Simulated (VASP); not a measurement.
# ScPd3 (Pm-3m) in VASP: further runs, part 2 of 2

VASP 6.6.1. The steps go on from the part before.

### Step 4. Single point, r2SCAN

This run uses another cell than the first one, of 15.40 Å³/atom.

POSCAR

```
ScPd3
1.0
    3.9495756200      0.0000000000      0.0000000000
    0.0000000000      3.9495756200      0.0000000000
    0.0000000000      0.0000000000      3.9495756200
Sc Pd
1 3
Direct
    0.0000000000      0.0000000000      0.0000000000
    0.0000000000      0.5000000000      0.5000000000
    0.5000000000      0.0000000000      0.5000000000
    0.5000000000      0.5000000000      0.0000000000
```

INCAR.step1

```
PREC = Accurate ; ENCUT = 520
ISMEAR = -1 ; SIGMA = 0.1
LREAL = False ; LASPH = True
NELM = 100 ; NBANDS = 28
GGA = PE ; ALGO = Normal
EDIFF = 1E-4 ; LWAVE = True
LCHARG = False
```

INCAR.step2

```
PREC = Accurate ; ENCUT = 520
EDIFF = 1E-6 ; ISMEAR = -1
SIGMA = 0.1 ; LREAL = False
LASPH = True ; NELM = 100
ALGO = Normal ; ISIF = 2
LWAVE = False ; LCHARG = True
METAGGA = R2SCAN ; LMIXTAU = True
LELF = True ; LVHAR = True
NBANDS = 28 ; ISTART = 1
```

KPOINTS

```
Automatic mesh
0
Gamma
  9 9 9
```

Launch:

```
> cat potpaw_PBE.64/Sc_sv/POTCAR potpaw_PBE.64/Pd/POTCAR > POTCAR
> cp INCAR.step1 INCAR
> mpirun -np 1 vasp_std > vasp.out
> cp INCAR.step2 INCAR
> mpirun -np 1 vasp_std > vasp.out
```

Wall time 86 s (1 thread of Intel Xeon 6975P-C (Granite Rapids), shared host); peak memory 0.2 GiB.

The run converged. Its results:

| Item | Value |
| --- | --- |
| Free energy | -83.7313 eV |
| Pressure | 4.0 GPa |
| Band gap on the k mesh | zero (an odd number of electrons rules out a gap without spin polarisation) |

Levels at points of the mesh, in eV from the Fermi level:
```tsv
k point	band 18	band 19	band 20	band 21	band 22	band 23
(0.00, 0.00, 0.00)	0.07	0.07	0.07	3.17	3.17	3.52
```

Caveat: the cell stands under pressure; the PAW data sets were made with another functional, which shifts forces and pressure a little.

### Step 5. Single point, r2SCAN

This run uses another cell than the first one, of 15.72 Å³/atom.

POSCAR

```
ScPd3
1.0
    3.9762627490      0.0000000000      0.0000000000
    0.0000000000      3.9762627490      0.0000000000
    0.0000000000      0.0000000000      3.9762627490
Sc Pd
1 3
Direct
    0.0000000000      0.0000000000      0.0000000000
    0.0000000000      0.5000000000      0.5000000000
    0.5000000000      0.0000000000      0.5000000000
    0.5000000000      0.5000000000      0.0000000000
```

INCAR.step1

```
PREC     = Accurate       # precision mode
ENCUT    = 520            # plane-wave cutoff, eV
ISMEAR   = -1             # smearing method
SIGMA    = 0.1            # smearing width, eV
LREAL    = F              # projectors in reciprocal space
LASPH    = T              # aspherical terms in the spheres
NELM     = 80             # most SCF steps
NBANDS   = 28             # bands
GGA      = PE             # functional
ALGO     = Normal         # electronic algorithm
EDIFF    = 1E-4           # SCF threshold, eV
LWAVE    = T              # write WAVECAR
LCHARG   = F              # write CHGCAR
```

INCAR.step2

```
PREC     = Accurate       # precision mode
ENCUT    = 520            # plane-wave cutoff, eV
EDIFF    = 1E-6           # SCF threshold, eV
ISMEAR   = -1             # smearing method
SIGMA    = 0.1            # smearing width, eV
LREAL    = F              # projectors in reciprocal space
LASPH    = T              # aspherical terms in the spheres
NELM     = 80             # most SCF steps
ALGO     = Normal         # electronic algorithm
ISIF     = 2              # what is computed and relaxed
LWAVE    = F              # write WAVECAR
LCHARG   = F              # write CHGCAR
METAGGA  = R2SCAN         # meta-GGA
LMIXTAU  = T            
NBANDS   = 28             # bands
ISTART   = 1
```

KPOINTS

```
regular mesh
0
Gamma
  8 8 8
```

Potentials or basis: VASP PAW PBE potentials, release 64 (Sc_sv, Pd).

Launch:

```
> cat potpaw_PBE.64/Sc_sv/POTCAR potpaw_PBE.64/Pd/POTCAR > POTCAR
> cp INCAR.step1 INCAR
> mpirun -np 1 vasp_std > vasp.out
> cp INCAR.step2 INCAR
> mpirun -np 1 vasp_std > vasp.out
```

OUTCAR:

```text
PREC = Accurate
   ENCUT = 520
   EDIFF = 1E-6
   ISMEAR = -1
   LREAL = F
   LASPH = T
   NELM = 80
   ISIF = 2
   METAGGA = R2SCAN
   ISTART = 1

 ion  position               nearest neighbor table
   1  0.000  0.000  0.000-   2 2.81   3 2.81   4 2.81   2 2.81   3 2.81   2 2.81   4 2.81   2 2.81
                             3 2.81   4 2.81   3 2.81   4 2.81
   2  0.000  0.500  0.500-   1 2.81   3 2.81   4 2.81   1 2.81   4 2.81   1 2.81   3 2.81   1 2.81
                             3 2.81   4 2.81   4 2.81   3 2.81
   3  0.500  0.000  0.500-   1 2.81   2 2.81   4 2.81   1 2.81   4 2.81   2 2.81   4 2.81   4 2.81
                             1 2.81   2 2.81   1 2.81   2 2.81
   4  0.500  0.500  0.000-   1 2.81   2 2.81   3 2.81   2 2.81   3 2.81   1 2.81   3 2.81   3 2.81
                             1 2.81   2 2.81   2 2.81   1 2.81

  LATTYP: Found a simple cubic cell.
 ALAT       =     3.9762627490

  Lattice vectors:

 A1 = (   3.9762627490,   0.0000000000,   0.0000000000)
 A2 = (   0.0000000000,   3.9762627490,   0.0000000000)
 A3 = (   0.0000000000,   0.0000000000,   3.9762627490)

Analysis of symmetry for initial positions (statically):
=====================================================================
 Subroutine PRICEL returns:
 Original cell was already a primitive cell.

 Routine SETGRP: Setting up the symmetry group for a
 simple cubic supercell.

 Subroutine GETGRP returns: Found 48 space group operations
 (whereof 48 operations were pure point group operations)
 out of a pool of 48 trial point group operations.

The static configuration has the point symmetry O_h .

Analysis of symmetry for dynamics (positions and initial velocities):
=====================================================================
 Subroutine PRICEL returns:
 Original cell was already a primitive cell.

 Routine SETGRP: Setting up the symmetry group for a
 simple cubic supercell.

[... 120 lines left out ...]
   NUPDOWN=      -1.0000    fix difference up-down
   EMIN   =  10.00;   EMAX   =-10.00  energy-range for DOS
   EFERMI =   0.00;   METHOD = LEGACY
   ISMEAR =    -1;   SIGMA  =   0.10  broadening in eV -4-tet -1-fermi 0-gaus
   EFERMI_NEDOS =   21; number of points for ismear=-14 and -15
   IALGO  =     38    algorithm
   IMIX   =      4    mixing-type and parameters
     AMIX     =   0.40;   BMIX     =  1.00
     AMIX_MAG =   1.60;   BMIX_MAG =  1.00
  volume/ion in A,a.u.               =      15.72       106.06
  Fermi-wavevector in a.u.,A,eV,Ry     =   1.419693  2.682830 27.422918  2.015528
  Thomas-Fermi vector in A             =   2.540687
   LORBIT       =      0    0 simple, 1 ext, 2 COOP (PROOUT), +10 PAW based schemes
   METAGGA = R2SCAN    functional components
   LHFCALC =     F    Hartree Fock is set to
   AEXX    =    0.0000 exact exchange contribution
   IVDW    =     0    specifies the selected vdW correction
   LEPSILON=     F    determine dielectric tensor
   LRPA    =     F    only Hartree local field effects (RPA)
 non-spin polarized calculation
  energy-cutoff  :      520.00
  volume of cell :       62.87
 maximum number of plane-waves:      1743
 NGX is ok and might be reduce to    30
   NGX = 15   NGY = 15   NGZ = 15

 number of electron      40.9999989 magnetization

 Free energy of the ion-electron system (eV)
  ---------------------------------------------------
  ext. energy  EPLUGINS =         0.00000000
  ---------------------------------------------------
  free energy    TOTEN  =       -83.76049713 eV

  energy without entropy =      -83.68746899  energy(sigma->0) =      -83.72398306

 E-fermi :   8.4449     XC(G=0): -13.5106

 val. band max:        8.4150953927   @ k =   0.5000   0.5000   0.2500
 cond. band min:       8.5049468492   @ k =   0.0000   0.0000   0.0000
 fundamental gap:      0.0898514565
 Fermi energy:         8.4448504940

 k-point     1 :       0.0000    0.0000    0.0000
  band No.  band energies     occupation
      1     -43.0078      2.00000
      2     -20.6680      2.00000
      3     -20.6680      2.00000
      4     -20.6680      2.00000
      5       1.5106      2.00000
      6       3.3064      2.00000
[... 733 lines left out ...]
     27      13.7113      0.00000
     28      13.8393      0.00000

 [... further k-points ...]
[... 5 lines left out ...]
  --------------------------------------------------------------------------------------
  -------------------------------------------------------------------------------------
  Total        0.1889432      0.1889432      0.1889432      0.0000000     -0.0000000      0.0000000
  in kB        4.8152257      4.8152257      4.8152257      0.0000000     -0.0000000      0.0000000
  external PRESSURE =       4.8152257 kB  Pullay stress =       0.0000000 kB

 VOLUME and BASIS-vectors are now :
 -----------------------------------------------------------------------------
  energy-cutoff  :      520.00
  volume of cell :       62.87
      direct lattice vectors                 reciprocal lattice vectors
     3.976262749  0.000000000  0.000000000     0.251492435  0.000000000  0.000000000
     0.000000000  3.976262749  0.000000000     0.000000000  0.251492435  0.000000000
     0.000000000  0.000000000  3.976262749     0.000000000  0.000000000  0.251492435

 POSITION                                       TOTAL-FORCE (eV/Angst)
 -----------------------------------------------------------------------------------
      0.00000      0.00000      0.00000         0.000000      0.000000      0.000000
      0.00000      1.98813      1.98813         0.000000      0.000000      0.000000
      1.98813      0.00000      1.98813         0.000000      0.000000      0.000000
      1.98813      1.98813      0.00000         0.000000      0.000000      0.000000
 -----------------------------------------------------------------------------------
    total drift:                                0.000000      0.000000     -0.000000

  FREE ENERGIE OF THE ION-ELECTRON SYSTEM (eV)
  ---------------------------------------------------
  free  energy   TOTEN  =       -83.7604971343 eV

  energy  without entropy=      -83.6874689896  energy(sigma->0) =      -83.72398306
```

OUTCAR.step1:

```text
PREC = Accurate
   ENCUT = 520
   ISMEAR = -1
   LREAL = F
   LASPH = T
[... 975 lines left out ...]
      0.00000      0.00000      0.00000         0.000000      0.000000      0.000000
      0.00000      1.98813      1.98813         0.000000      0.000000      0.000000
      1.98813      0.00000      1.98813         0.000000      0.000000      0.000000
      1.98813      1.98813      0.00000         0.000000      0.000000      0.000000
 -----------------------------------------------------------------------------------
    total drift:                                0.000000      0.000000     -0.000000

  FREE ENERGIE OF THE ION-ELECTRON SYSTEM (eV)
  ---------------------------------------------------
  free  energy   TOTEN  =       -25.3028373199 eV

  energy  without entropy=      -25.2236674527  energy(sigma->0) =      -25.26325239
```

OSZICAR.step1:

```text
N       E                     dE             d eps       ncg     rms          rms(c)
DAV:   1     0.374659029158E+03    0.37466E+03   -0.19093E+04  1960   0.152E+03
DAV:   2     0.294824990366E+01   -0.37171E+03   -0.36040E+03  1964   0.427E+02
DAV:   3    -0.257657735722E+02   -0.28714E+02   -0.26375E+02  2828   0.107E+02
DAV:   4    -0.270901512751E+02   -0.13244E+01   -0.13085E+01  2916   0.259E+01
DAV:   5    -0.270973516003E+02   -0.72003E-02   -0.71987E-02  2320   0.174E+00    0.125E+01
DAV:   6    -0.255147975971E+02    0.15826E+01   -0.26980E+00  2844   0.180E+01    0.516E+00
DAV:   7    -0.253177560258E+02    0.19704E+00   -0.60994E-01  3008   0.763E+00    0.170E+00
DAV:   8    -0.253037409950E+02    0.14015E-01   -0.30666E-02  2636   0.177E+00    0.519E-01
DAV:   9    -0.253028156002E+02    0.92539E-03   -0.20861E-03  3036   0.428E-01    0.564E-02
DAV:  10    -0.253028373199E+02   -0.21720E-04   -0.11094E-04  1808   0.122E-01
   1 F= -.25302837E+02 E0= -.25263252E+02  d E =-.791699E-01
```

Run time: 83 s. Hardware: 1 thread of Intel Xeon 6975P-C (Granite Rapids), shared host; peak memory 0.2 GiB.

What came out:

```yaml
Free_energy: -83.7605 eV
Pressure: 0.5 GPa
Band_gap_on_the_k_mesh: zero (an odd number of electrons rules out a gap without spin polarisation)
```

Caveat: the PAW data sets were made with another functional, which shifts forces and pressure a little.

### Step 6. Single point, r2SCAN

This run uses another cell than the first one, of 15.72 Å³/atom.

POSCAR

```
ScPd3
1.0
    3.9762627500      0.0000000000      0.0000000000
    0.0000000000      3.9762627500      0.0000000000
    0.0000000000      0.0000000000      3.9762627500
Sc Pd
1 3
Direct
    0.0000000000      0.0000000000      0.0000000000
    0.0000000000      0.5000000000      0.5000000000
    0.5000000000      0.0000000000      0.5000000000
    0.5000000000      0.5000000000      0.0000000000
```

INCAR.step1

```
SYSTEM = ScPd3
PREC     = Accurate       ! precision mode
ENCUT    = 520            ! plane-wave cutoff, eV
ISMEAR   = -1             ! smearing method
SIGMA    = 0.1            ! smearing width, eV
LREAL    = .False.        ! projectors in reciprocal space
LASPH    = .True.         ! aspherical terms in the spheres
NELM     = 100            ! most SCF steps
NBANDS   = 28             ! bands
GGA      = PE             ! functional
ALGO     = Normal         ! electronic algorithm
EDIFF    = 1E-4           ! SCF threshold, eV
LWAVE    = .True.         ! write WAVECAR
LCHARG   = .False.        ! write CHGCAR
```

INCAR.step2

```
SYSTEM = ScPd3
PREC     = Accurate       ! precision mode
ENCUT    = 520            ! plane-wave cutoff, eV
EDIFF    = 1E-6           ! SCF threshold, eV
ISMEAR   = -1             ! smearing method
SIGMA    = 0.1            ! smearing width, eV
LREAL    = .False.        ! projectors in reciprocal space
LASPH    = .True.         ! aspherical terms in the spheres
NELM     = 100            ! most SCF steps
ALGO     = Normal         ! electronic algorithm
ISIF     = 2              ! what is computed and relaxed
LWAVE    = .False.        ! write WAVECAR
LCHARG   = .False.        ! write CHGCAR
METAGGA  = R2SCAN         ! meta-GGA
LMIXTAU  = .True.       
NBANDS   = 28             ! bands
ISTART   = 1
```

KPOINTS

```
regular mesh
0
Gamma
  9 9 9
  0 0 0
```

Potentials or basis: VASP PAW PBE potentials, release 64 (Sc_sv, Pd).

Launch:

```
> cat potpaw_PBE.64/Sc_sv/POTCAR potpaw_PBE.64/Pd/POTCAR > POTCAR
> cp INCAR.step1 INCAR
> mpirun -np 1 vasp_std > vasp.out
> cp INCAR.step2 INCAR
> mpirun -np 1 vasp_std > vasp.out
```

It took 84 s on 1 thread of Intel Xeon 6975P-C (Granite Rapids), shared host; peak memory 0.2 GiB.

Results (log left out):

```
Free energy            : -83.7494 eV
Pressure               : 0.5 GPa
Band gap on the k mesh : zero (an odd number of electrons rules out a gap without spin polarisation)
```

Levels at points of the mesh, in eV from the Fermi level:
```
           k point  band 17  band 18  band 19  band 20  band 21  band 22  band 23  band 24
(0.00, 0.00, 0.00)    -0.43     0.05     0.05     0.05     3.09     3.09     3.47     3.47
```

Caveat: the PAW data sets were made with another functional, which shifts forces and pressure a little.

### Step 7. The runs side by side

| cell | k mesh | gap on the mesh (eV) | pressure (GPa) |
| --- | --- | --- | --- |
| a = 3.895 Å, 4 atoms | 9 × 9 × 9 | none | 12.3 |
| a = 3.923 Å, 4 atoms | 9 × 9 × 9 | none | 7.9 |
| a = 3.950 Å, 4 atoms | 9 × 9 × 9 | none | 4.0 |
| a = 3.976 Å, 4 atoms | 8 × 8 × 8 | none | 0.5 |
| a = 3.976 Å, 4 atoms | 9 × 9 × 9 | none | 0.5 |

Alike in all rows: task single point; level r2SCAN; potentials or basis VASP PAW PBE potentials, release 64 (Sc_sv, Pd); no spin polarisation; cutoff (eV) 520; smearing fermi-dirac 0.1 eV.

Caveats: the PAW data sets were made with another functional, which shifts forces and pressure a little; the cell stands under pressure (at least some runs).

Total energies depend on the potentials used, so only differences within one code and one set of settings carry meaning.

The gap in the log of VASP goes by the Fermi energy; the results here count the filled bands.